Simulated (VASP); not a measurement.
# CsPbBr3 in VASP: settings compared

The runs below take CsPbBr3 through single point, with PBE, HSE06.

Everything below comes from runs of VASP 6.6.1. Logs are shortened: lines on timing, memory, paths and dates and some standing lists are left out, and cuts for length are marked.

## Step 1: The cell of the first run

It takes space group Pm-3m (No. 221, cubic). Conventional cell: a = 5.694 Å, b = 5.694 Å, c = 5.694 Å, α = 90.00°, β = 90.00°, γ = 90.00°. Cs (site symmetry m-3m) has 12 Br at 4.03 Å and 8 Pb at 4.93 Å within 5.3 Å. Pb (site symmetry m-3m) has 6 Br at 2.85 Å within 3.8 Å. Br (site symmetry 4/mmm) has 2 Pb at 2.85 Å within 3.8 Å.

## Step 2: Single point, PBE (strain -3.0%)

The input, INCAR:

```
PREC = Accurate
ENCUT = 520
EDIFF = 1E-6
ISMEAR = 0
SIGMA = 0.01
LREAL = F
LASPH = T
NELM = 60
ALGO = Normal
ISIF = 2
LWAVE = F
LCHARG = T
GGA = PE
LELF = T
LVHAR = T
NBANDS = 30
LUSENCCL = F
```

The input, KPOINTS:

```
Automatic mesh
0
Gamma
  4 4 4
```

The input, POSCAR:

```
CsPbBr3
1.0
    5.6939000000      0.0000000000      0.0000000000
    0.0000000000      5.6939000000      0.0000000000
    0.0000000000      0.0000000000      5.6939000000
Cs Pb Br
1 1 3
Direct
    0.0000000000      0.0000000000      0.0000000000
    0.5000000000      0.5000000000      0.5000000000
    0.0000000000      0.5000000000      0.5000000000
    0.5000000000      0.0000000000      0.5000000000
    0.5000000000      0.5000000000      0.0000000000
```

Potentials or basis: VASP PAW PBE potentials, release 64 (Cs_sv, Pb_d, Br).

Command:

```sh
cat potpaw_PBE.64/Cs_sv/POTCAR potpaw_PBE.64/Pb_d/POTCAR potpaw_PBE.64/Br/POTCAR > POTCAR
mpirun -np 1 vasp_std > vasp.out
```

OUTCAR:

```text
PREC = Accurate
   ENCUT = 520
   EDIFF = 1E-6
   ISMEAR = 0
   LREAL = F
   LASPH = T
   NELM = 60
   ISIF = 2
   GGA = PE

 ion  position               nearest neighbor table
   1  0.000  0.000  0.000-
   2  0.500  0.500  0.500-   3 2.85   4 2.85   5 2.85   5 2.85   4 2.85   3 2.85
   3  0.000  0.500  0.500-   2 2.85   2 2.85
   4  0.500  0.000  0.500-   2 2.85   2 2.85
   5  0.500  0.500  0.000-   2 2.85   2 2.85

  LATTYP: Found a simple cubic cell.
 ALAT       =     5.6939000000

  Lattice vectors:

 A1 = (   5.6939000000,   0.0000000000,   0.0000000000)
 A2 = (   0.0000000000,   5.6939000000,   0.0000000000)
 A3 = (   0.0000000000,   0.0000000000,   5.6939000000)

Analysis of symmetry for initial positions (statically):
=====================================================================
 Subroutine PRICEL returns:
 Original cell was already a primitive cell.

 Routine SETGRP: Setting up the symmetry group for a
 simple cubic supercell.

 Subroutine GETGRP returns: Found 48 space group operations
 (whereof 48 operations were pure point group operations)
 out of a pool of 48 trial point group operations.

The static configuration has the point symmetry O_h .

Analysis of symmetry for dynamics (positions and initial velocities):
=====================================================================
 Subroutine PRICEL returns:
 Original cell was already a primitive cell.

 Routine SETGRP: Setting up the symmetry group for a
 simple cubic supercell.

 Subroutine GETGRP returns: Found 48 space group operations
 (whereof 48 operations were pure point group operations)
 out of a pool of 48 trial point group operations.

The dynamic configuration has the point symmetry O_h .

 Subroutine INISYM returns: Found 48 space group operations
 (whereof 48 operations are pure point group operations),
 and found     1 'primitive' translations

----------------------------------------------------------------------------------------

                                     Primitive cell

  volume of cell :     184.5991

  direct lattice vectors                    reciprocal lattice vectors
[... 65 lines left out ...]
   ions per type =               1   1   3
   NGX,Y,Z   is equivalent  to a cutoff of  12.26, 12.26, 12.26 a.u.
   NGXF,Y,Z  is equivalent  to a cutoff of  24.53, 24.53, 24.53 a.u.
 SYSTEM =  unknown system
   PREC   = accura    normal or accurate (medium, high low for compatibility)
   ISTART =      0    job   : 0-new  1-cont  2-samecut
   ICHARG =      2    charge: 1-file 2-atom 10-const
   ISPIN  =      1    spin polarized calculation?
   LNONCOLLINEAR =      F non collinear calculations
   LSORBIT =      F    spin-orbit coupling
   LASPH  =      T    aspherical Exc in radial PAW
   ENCUT  =  520.0 eV  38.22 Ry    6.18 a.u.  10.59 10.59 10.59*2*pi/ulx,y,z
   NELM   =     60;   NELMIN=  2; NELMDL= -5     # of ELM steps
   EDIFF  = 0.1E-05   stopping-criterion for ELM
   LREAL  =      F    real-space projection
[... 7 lines left out ...]
   TEBEG  =    0.0;   TEEND  =   0.0 temperature during run
   PSTRESS=    0.0 pullay stress
   NELECT =      44.0000    total number of electrons
   NUPDOWN=      -1.0000    fix difference up-down
   EMIN   =  10.00;   EMAX   =-10.00  energy-range for DOS
   EFERMI =   0.00;   METHOD = LEGACY
   ISMEAR =     0;   SIGMA  =   0.01  broadening in eV -4-tet -1-fermi 0-gaus
   EFERMI_NEDOS =   21; number of points for ismear=-14 and -15
   IALGO  =     38    algorithm
   IMIX   =      4    mixing-type and parameters
     AMIX     =   0.40;   BMIX     =  1.00
     AMIX_MAG =   1.60;   BMIX_MAG =  1.00
  volume/ion in A,a.u.               =      36.92       249.15
  Fermi-wavevector in a.u.,A,eV,Ry     =   1.015039  1.918145 14.018128  1.030303
  Thomas-Fermi vector in A             =   2.148301
   LORBIT       =      0    0 simple, 1 ext, 2 COOP (PROOUT), +10 PAW based schemes
   GGA     = PE    functional components
   LHFCALC =     F    Hartree Fock is set to
   AEXX    =    0.0000 exact exchange contribution
   IVDW    =     0    specifies the selected vdW correction
   LEPSILON=     F    determine dielectric tensor
   LRPA    =     F    only Hartree local field effects (RPA)
 non-spin polarized calculation
 Gauss-broadening in eV      SIGMA  =   0.01
  energy-cutoff  :      520.00
  volume of cell :      184.60
 maximum number of plane-waves:      4993
   NGX = 21   NGY = 21   NGZ = 21

 number of electron      44.0000002 magnetization

 Free energy of the ion-electron system (eV)
  ---------------------------------------------------
  ext. energy  EPLUGINS =         0.00000000
  ---------------------------------------------------
  free energy    TOTEN  =       -15.48593481 eV

  energy without entropy =      -15.48593481  energy(sigma->0) =      -15.48593481

 E-fermi :   2.5759     XC(G=0):  -8.0303

 val. band max:        2.4915820966   @ k =   0.5000   0.5000   0.5000
 cond. band min:       3.5894759903   @ k =   0.5000   0.5000   0.5000
 fundamental gap:      1.0978938937
 Fermi energy:         2.5758981570

 k-point     1 :       0.0000    0.0000    0.0000
  band No.  band energies     occupation
      1     -19.4974      2.00000
      2     -14.9042      2.00000
      3     -14.9042      2.00000
      4     -14.6309      2.00000
      5     -14.6309      2.00000
      6     -14.6309      2.00000
[... 319 lines left out ...]
     29       7.1256      0.00000
     30       8.4013      0.00000

------------------------ aborting loop because EDIFF is reached ----------------------------------------

  FORCE on cell =-STRESS in cart. coord.  units (eV):
  Direction    XX          YY          ZZ          XY          YZ          ZX
  --------------------------------------------------------------------------------------
  -------------------------------------------------------------------------------------
  Total        5.0960152      5.0960152      5.0960152     -0.0000000      0.0000000     -0.0000000
  in kB       44.2294754     44.2294754     44.2294754     -0.0000000      0.0000000     -0.0000000
  external PRESSURE =      44.2294754 kB  Pullay stress =       0.0000000 kB

 VOLUME and BASIS-vectors are now :
 -----------------------------------------------------------------------------
  energy-cutoff  :      520.00
  volume of cell :      184.60
      direct lattice vectors                 reciprocal lattice vectors
     5.693900000  0.000000000  0.000000000     0.175626548  0.000000000  0.000000000
     0.000000000  5.693900000  0.000000000     0.000000000  0.175626548  0.000000000
     0.000000000  0.000000000  5.693900000     0.000000000  0.000000000  0.175626548

 POSITION                                       TOTAL-FORCE (eV/Angst)
 -----------------------------------------------------------------------------------
      0.00000      0.00000      0.00000         0.000000      0.000000      0.000000
      2.84695      2.84695      2.84695         0.000000      0.000000      0.000000
      0.00000      2.84695      2.84695         0.000000      0.000000      0.000000
      2.84695      0.00000      2.84695         0.000000      0.000000      0.000000
      2.84695      2.84695      0.00000         0.000000      0.000000      0.000000
 -----------------------------------------------------------------------------------
    total drift:                                0.000000     -0.000000     -0.000000

  FREE ENERGIE OF THE ION-ELECTRON SYSTEM (eV)
  ---------------------------------------------------
  free  energy   TOTEN  =       -15.4859348053 eV

  energy  without entropy=      -15.4859348053  energy(sigma->0) =      -15.48593481
```

stdout:

```text
Offloading initialized ...    1 GPUs detected
 POSCAR found type information on POSCAR CsPbBr
 POSCAR found :  3 types and       5 ions
 scaLAPACK will be used selectively (only on CPU)
 LDA part: xc-table for (Slater+PW92), standard interpolation
 POSCAR, INCAR and KPOINTS ok, starting setup
 FFT: planning ... GRIDC
 FFT: planning ... GRID_SOFT
 FFT: planning ... GRID
 WAVECAR not read
 entering main loop
```

Wall time 41 s (1 × NVIDIA H100 80GB with 1 thread of AMD EPYC 7R13 (Zen 3), shared host); peak memory 1.3 GiB.

What came out:

```
Free energy            : -15.4859 eV
Pressure               : 4.4 GPa
Band gap on the k mesh : 1.10 eV
```

Caveat: the cell differs from its parent crystal (strain -3.0%); the cell stands under pressure; spin-orbit coupling is left out, which moves the levels of the heavy elements. A k mesh can miss the band edges.

## Step 3: Single point, PBE (biaxial xy strain +2.0%)

The input, INCAR:

```
SYSTEM = CsPbBr3
PREC     = Accurate       ! precision mode
ENCUT    = 520            ! plane-wave cutoff, eV
EDIFF    = 1E-6           ! SCF threshold, eV
ISMEAR   = 0              ! smearing method
SIGMA    = 0.01           ! smearing width, eV
LREAL    = .FALSE.        ! projectors in reciprocal space
LASPH    = .TRUE.         ! aspherical terms in the spheres
NELM     = 80             ! most SCF steps
ALGO     = Normal         ! electronic algorithm
ISIF     = 2              ! what is computed and relaxed
LWAVE    = .FALSE.        ! write WAVECAR
LCHARG   = .FALSE.        ! write CHGCAR
GGA      = PE             ! functional
NBANDS   = 30             ! bands
LUSENCCL = .FALSE.
```

The input, KPOINTS:

```
Automatic mesh
0
G
  4 4 4
  0 0 0
```

Edit POSCAR of step 2 so:

```diff
@@ -2,5 +2,5 @@
 1.0
-    5.6939000000      0.0000000000      0.0000000000
-    0.0000000000      5.6939000000      0.0000000000
-    0.0000000000      0.0000000000      5.6939000000
+    5.9874000000      0.0000000000      0.0000000000
+    0.0000000000      5.9874000000      0.0000000000
+    0.0000000000      0.0000000000      5.8700000000
 Cs Pb Br
```

Potentials or basis: VASP PAW PBE potentials, release 64 (Cs_sv, Pb_d, Br).

Command:

```sh
cat potpaw_PBE.64/Cs_sv/POTCAR potpaw_PBE.64/Pb_d/POTCAR potpaw_PBE.64/Br/POTCAR > POTCAR
mpirun -np 1 vasp_std > vasp.out
```

Wall time 61 s (1 × NVIDIA H100 80GB with 1 thread of AMD EPYC 7R13 (Zen 3), shared host); peak memory 1.4 GiB.

Results (log left out):

* Free energy: -15.8529 eV
* Pressure: 0.6 GPa
* Band gap on the k mesh: 1.64 eV

Stress tensor (GPa, compression positive):
```
0.35 0.00 0.00
0.00 0.35 0.00
0.00 0.00 1.21
```

Levels at points of the mesh, in eV from the valence-band top:
| k point | band 20 | band 21 | band 22 | band 23 | band 24 | band 25 |
| --- | --- | --- | --- | --- | --- | --- |
| (0.00, 0.00, 0.00) | -1.81 | -1.81 | -1.81 | 3.17 | 4.31 | 4.35 |
| (0.50, 0.00, 0.00) | -1.91 | -1.90 | -1.35 | 2.62 | 4.56 | 5.19 |
| (0.50, 0.50, 0.00) | -2.06 | -1.48 | -0.72 | 2.19 | 2.19 | 5.12 |
| (0.00, 0.00, 0.50) | -1.90 | -1.90 | -1.23 | 2.68 | 4.63 | 5.19 |
| (0.50, 0.00, 0.50) | -2.06 | -1.46 | -0.60 | 2.13 | 2.26 | 4.79 |
| (0.50, 0.50, 0.50) | -1.45 | -1.45 | 0.00 | 1.64 | 1.64 | 1.77 |

Caveat: the cell differs from its parent crystal (biaxial xy strain +2.0%); spin-orbit coupling is left out, which moves the levels of the heavy elements. A k mesh can miss the band edges.

## Step 4: Single point, HSE06 (strain -2.0%)

Edit POSCAR of step 3 so:

```diff
@@ -2,5 +2,5 @@
 1.0
-    5.9874000000      0.0000000000      0.0000000000
-    0.0000000000      5.9874000000      0.0000000000
-    0.0000000000      0.0000000000      5.8700000000
+    5.7526000000      0.0000000000      0.0000000000
+    0.0000000000      5.7526000000      0.0000000000
+    0.0000000000      0.0000000000      5.7526000000
 Cs Pb Br
```

The input, INCAR.step1:

```
SYSTEM = CsPbBr3
ALGO = Normal ; EDIFF = 1E-5
ENCUT = 520 ; GGA = PE
ISIF = 2 ; ISMEAR = 0
LASPH = .TRUE. ; LREAL = .FALSE.
LUSENCCL = .FALSE. ; LWAVE = .TRUE.
NBANDS = 30 ; NELM = 80
PREC = Accurate ; SIGMA = 0.01
```

The input, INCAR.step2:

```
SYSTEM = CsPbBr3
ALGO = Normal ; EDIFF = 1E-6
ENCUT = 520 ; GGA = PE
HFSCREEN = 0.2079 ; ISIF = 2
ISMEAR = 0 ; ISTART = 1
LASPH = .TRUE. ; LCHARG = .TRUE.
LELF = .TRUE. ; LHFCALC = .TRUE.
LREAL = .FALSE. ; LUSENCCL = .FALSE.
LVHAR = .TRUE. ; LWAVE = .FALSE.
NBANDS = 30 ; NELM = 80
PREC = Accurate ; PRECFOCK = Fast
SIGMA = 0.01
```

The input, KPOINTS:

```
k-points
0
G
  2 2 2
  0 0 0
```

Potentials or basis: VASP PAW PBE potentials, release 64 (Cs_sv, Pb_d, Br).

Command:

```sh
cat potpaw_PBE.64/Cs_sv/POTCAR potpaw_PBE.64/Pb_d/POTCAR potpaw_PBE.64/Br/POTCAR > POTCAR
cp INCAR.step1 INCAR
mpirun -np 1 vasp_std > vasp.out
cp INCAR.step2 INCAR
mpirun -np 1 vasp_std > vasp.out
```

OUTCAR:

```text
SYSTEM = CsPbBr3
   EDIFF = 1E-6
   ENCUT = 520
   GGA = PE
   HFSCREEN = 0.2079
   ISIF = 2
   ISMEAR = 0
   ISTART = 1
   LASPH = .TRUE.
   LHFCALC = .TRUE.
   LREAL = .FALSE.
   NELM = 80
   PREC = Accurate
   PRECFOCK = Fast

 ion  position               nearest neighbor table
   1  0.000  0.000  0.000-
   2  0.500  0.500  0.500-   3 2.88   4 2.88   5 2.88   5 2.88   4 2.88   3 2.88
   3  0.000  0.500  0.500-   2 2.88   2 2.88
   4  0.500  0.000  0.500-   2 2.88   2 2.88
   5  0.500  0.500  0.000-   2 2.88   2 2.88

  LATTYP: Found a simple cubic cell.
 ALAT       =     5.7526000000

  Lattice vectors:

 A1 = (   5.7526000000,   0.0000000000,   0.0000000000)
 A2 = (   0.0000000000,   5.7526000000,   0.0000000000)
 A3 = (   0.0000000000,   0.0000000000,   5.7526000000)

Analysis of symmetry for initial positions (statically):
=====================================================================
 Subroutine PRICEL returns:
 Original cell was already a primitive cell.

[... 160 lines left out ...]

  energy without entropy =      -17.96614478  energy(sigma->0) =      -17.96614478

 E-fermi :   1.6863     XC(G=0):  -6.6037

 val. band max:        1.6211936821   @ k =   0.5000   0.5000   0.5000
 cond. band min:       3.5395938248   @ k =   0.5000   0.5000   0.5000
 fundamental gap:      1.9184001427
 Fermi energy:         1.6862815029

 k-point     1 :       0.0000    0.0000    0.0000
  band No.  band energies     occupation
      1     -21.8435      2.00000
      2     -17.3821      2.00000
      3     -17.3821      2.00000
      4     -17.1436      2.00000
      5     -17.1436      2.00000
      6     -17.1436      2.00000
[... 121 lines left out ...]
     29       7.3165      0.00000
     30       8.6729      0.00000

------------------------ aborting loop because EDIFF is reached ----------------------------------------

  FORCE on cell =-STRESS in cart. coord.  units (eV):
  Direction    XX          YY          ZZ          XY          YZ          ZX
  --------------------------------------------------------------------------------------
  -------------------------------------------------------------------------------------
  Total        5.1544009      5.1544009      5.1544009     -0.0000000      0.0000000      0.0000000
  in kB       43.3806687     43.3806687     43.3806687     -0.0000000      0.0000000      0.0000000
  external PRESSURE =      43.3806687 kB  Pullay stress =       0.0000000 kB

 VOLUME and BASIS-vectors are now :
 -----------------------------------------------------------------------------
  energy-cutoff  :      520.00
  volume of cell :      190.37
      direct lattice vectors                 reciprocal lattice vectors
     5.752600000  0.000000000  0.000000000     0.173834440  0.000000000  0.000000000
     0.000000000  5.752600000  0.000000000     0.000000000  0.173834440  0.000000000
     0.000000000  0.000000000  5.752600000     0.000000000  0.000000000  0.173834440

 POSITION                                       TOTAL-FORCE (eV/Angst)
 -----------------------------------------------------------------------------------
      0.00000      0.00000      0.00000         0.000000      0.000000      0.000000
      2.87630      2.87630      2.87630         0.000000      0.000000      0.000000
      0.00000      2.87630      2.87630         0.000000      0.000000      0.000000
      2.87630      0.00000      2.87630         0.000000      0.000000      0.000000
      2.87630      2.87630      0.00000         0.000000      0.000000      0.000000
 -----------------------------------------------------------------------------------
    total drift:                               -0.000002     -0.000004      0.000000

  FREE ENERGIE OF THE ION-ELECTRON SYSTEM (eV)
  ---------------------------------------------------
  free  energy   TOTEN  =       -17.9661447786 eV

  energy  without entropy=      -17.9661447786  energy(sigma->0) =      -17.96614478
```

OUTCAR.step1:

```text
SYSTEM = CsPbBr3
   EDIFF = 1E-5
   ENCUT = 520
   GGA = PE
   ISIF = 2
   ISMEAR = 0
   LASPH = .TRUE.
   LREAL = .FALSE.
[... 341 lines left out ...]
      0.00000      2.87630      2.87630         0.000000      0.000000      0.000000
      2.87630      0.00000      2.87630         0.000000      0.000000      0.000000
      2.87630      2.87630      0.00000         0.000000      0.000000      0.000000
 -----------------------------------------------------------------------------------
    total drift:                                0.000000     -0.000000     -0.000000

  FREE ENERGIE OF THE ION-ELECTRON SYSTEM (eV)
  ---------------------------------------------------
  free  energy   TOTEN  =       -14.8682675276 eV

  energy  without entropy=      -14.8682675276  energy(sigma->0) =      -14.86826753
```

Wall time 2.9 min (1 × NVIDIA H100 80GB with 1 thread of AMD EPYC 7R13 (Zen 3), shared host); peak memory 1.4 GiB.

Results:

```yaml
Free_energy: -17.9661 eV
Pressure: 4.3 GPa
Band_gap_on_the_k_mesh: 1.92 eV
```

Levels at points of the mesh, in eV from the valence-band top:
```csv
k point,band 19,band 20,band 21,band 22,band 23,band 24,band 25,band 26
"(0.00, 0.00, 0.00)",-3.02,-2.84,-2.84,-2.84,3.44,4.42,4.42,5.22
"(0.50, 0.00, 0.00)",-3.17,-2.99,-2.99,-1.87,3.14,5.00,5.57,5.61
"(0.50, 0.50, 0.00)",-3.28,-3.04,-2.44,-0.91,2.56,2.56,5.62,5.74
"(0.50, 0.50, 0.50)",-2.42,-2.42,-2.42,0.00,1.92,1.92,1.92,4.95
```

Caveat: the k points lie up to 0.55 Å⁻¹ apart; the cell differs from its parent crystal (strain -2.0%); the PAW data sets were made with another functional, which shifts forces and pressure a little; spin-orbit coupling is left out, which moves the levels of the heavy elements.

## Step 5: Summary

| level | cell | k mesh | grid for exact exchange (PRECFOCK) | share of exact exchange | screening parameter | gap on the mesh (eV) | pressure (GPa) |
| --- | --- | --- | --- | --- | --- | --- | --- |
| PBE | a = 5.694 Å, 5 atoms | 4 × 4 × 4 | - | - | - | 1.10 | 4.4 |
| PBE | a = 5.987, b = 5.987, c = 5.870 Å, 5 atoms | 4 × 4 × 4 | - | - | - | 1.64 | 0.6 |
| HSE06 | a = 5.753 Å, 5 atoms | 2 × 2 × 2 | Fast | 0.25 | 0.2079 1/Å | 1.92 | 4.3 |

Alike in all rows: task single point; potentials or basis VASP PAW PBE potentials, release 64 (Cs_sv, Pb_d, Br); no spin polarisation; cutoff (eV) 520; smearing gaussian 0.01 eV.

Caveats: some runs use coarse meshes; spin-orbit coupling is left out, which moves the levels of the heavy elements; the cell stands under pressure (at least some runs); the PAW data sets were made with another functional, which shifts forces and pressure a little (at least some runs).

Total energies depend on the potentials used, so only differences within one code and one set of settings carry meaning.
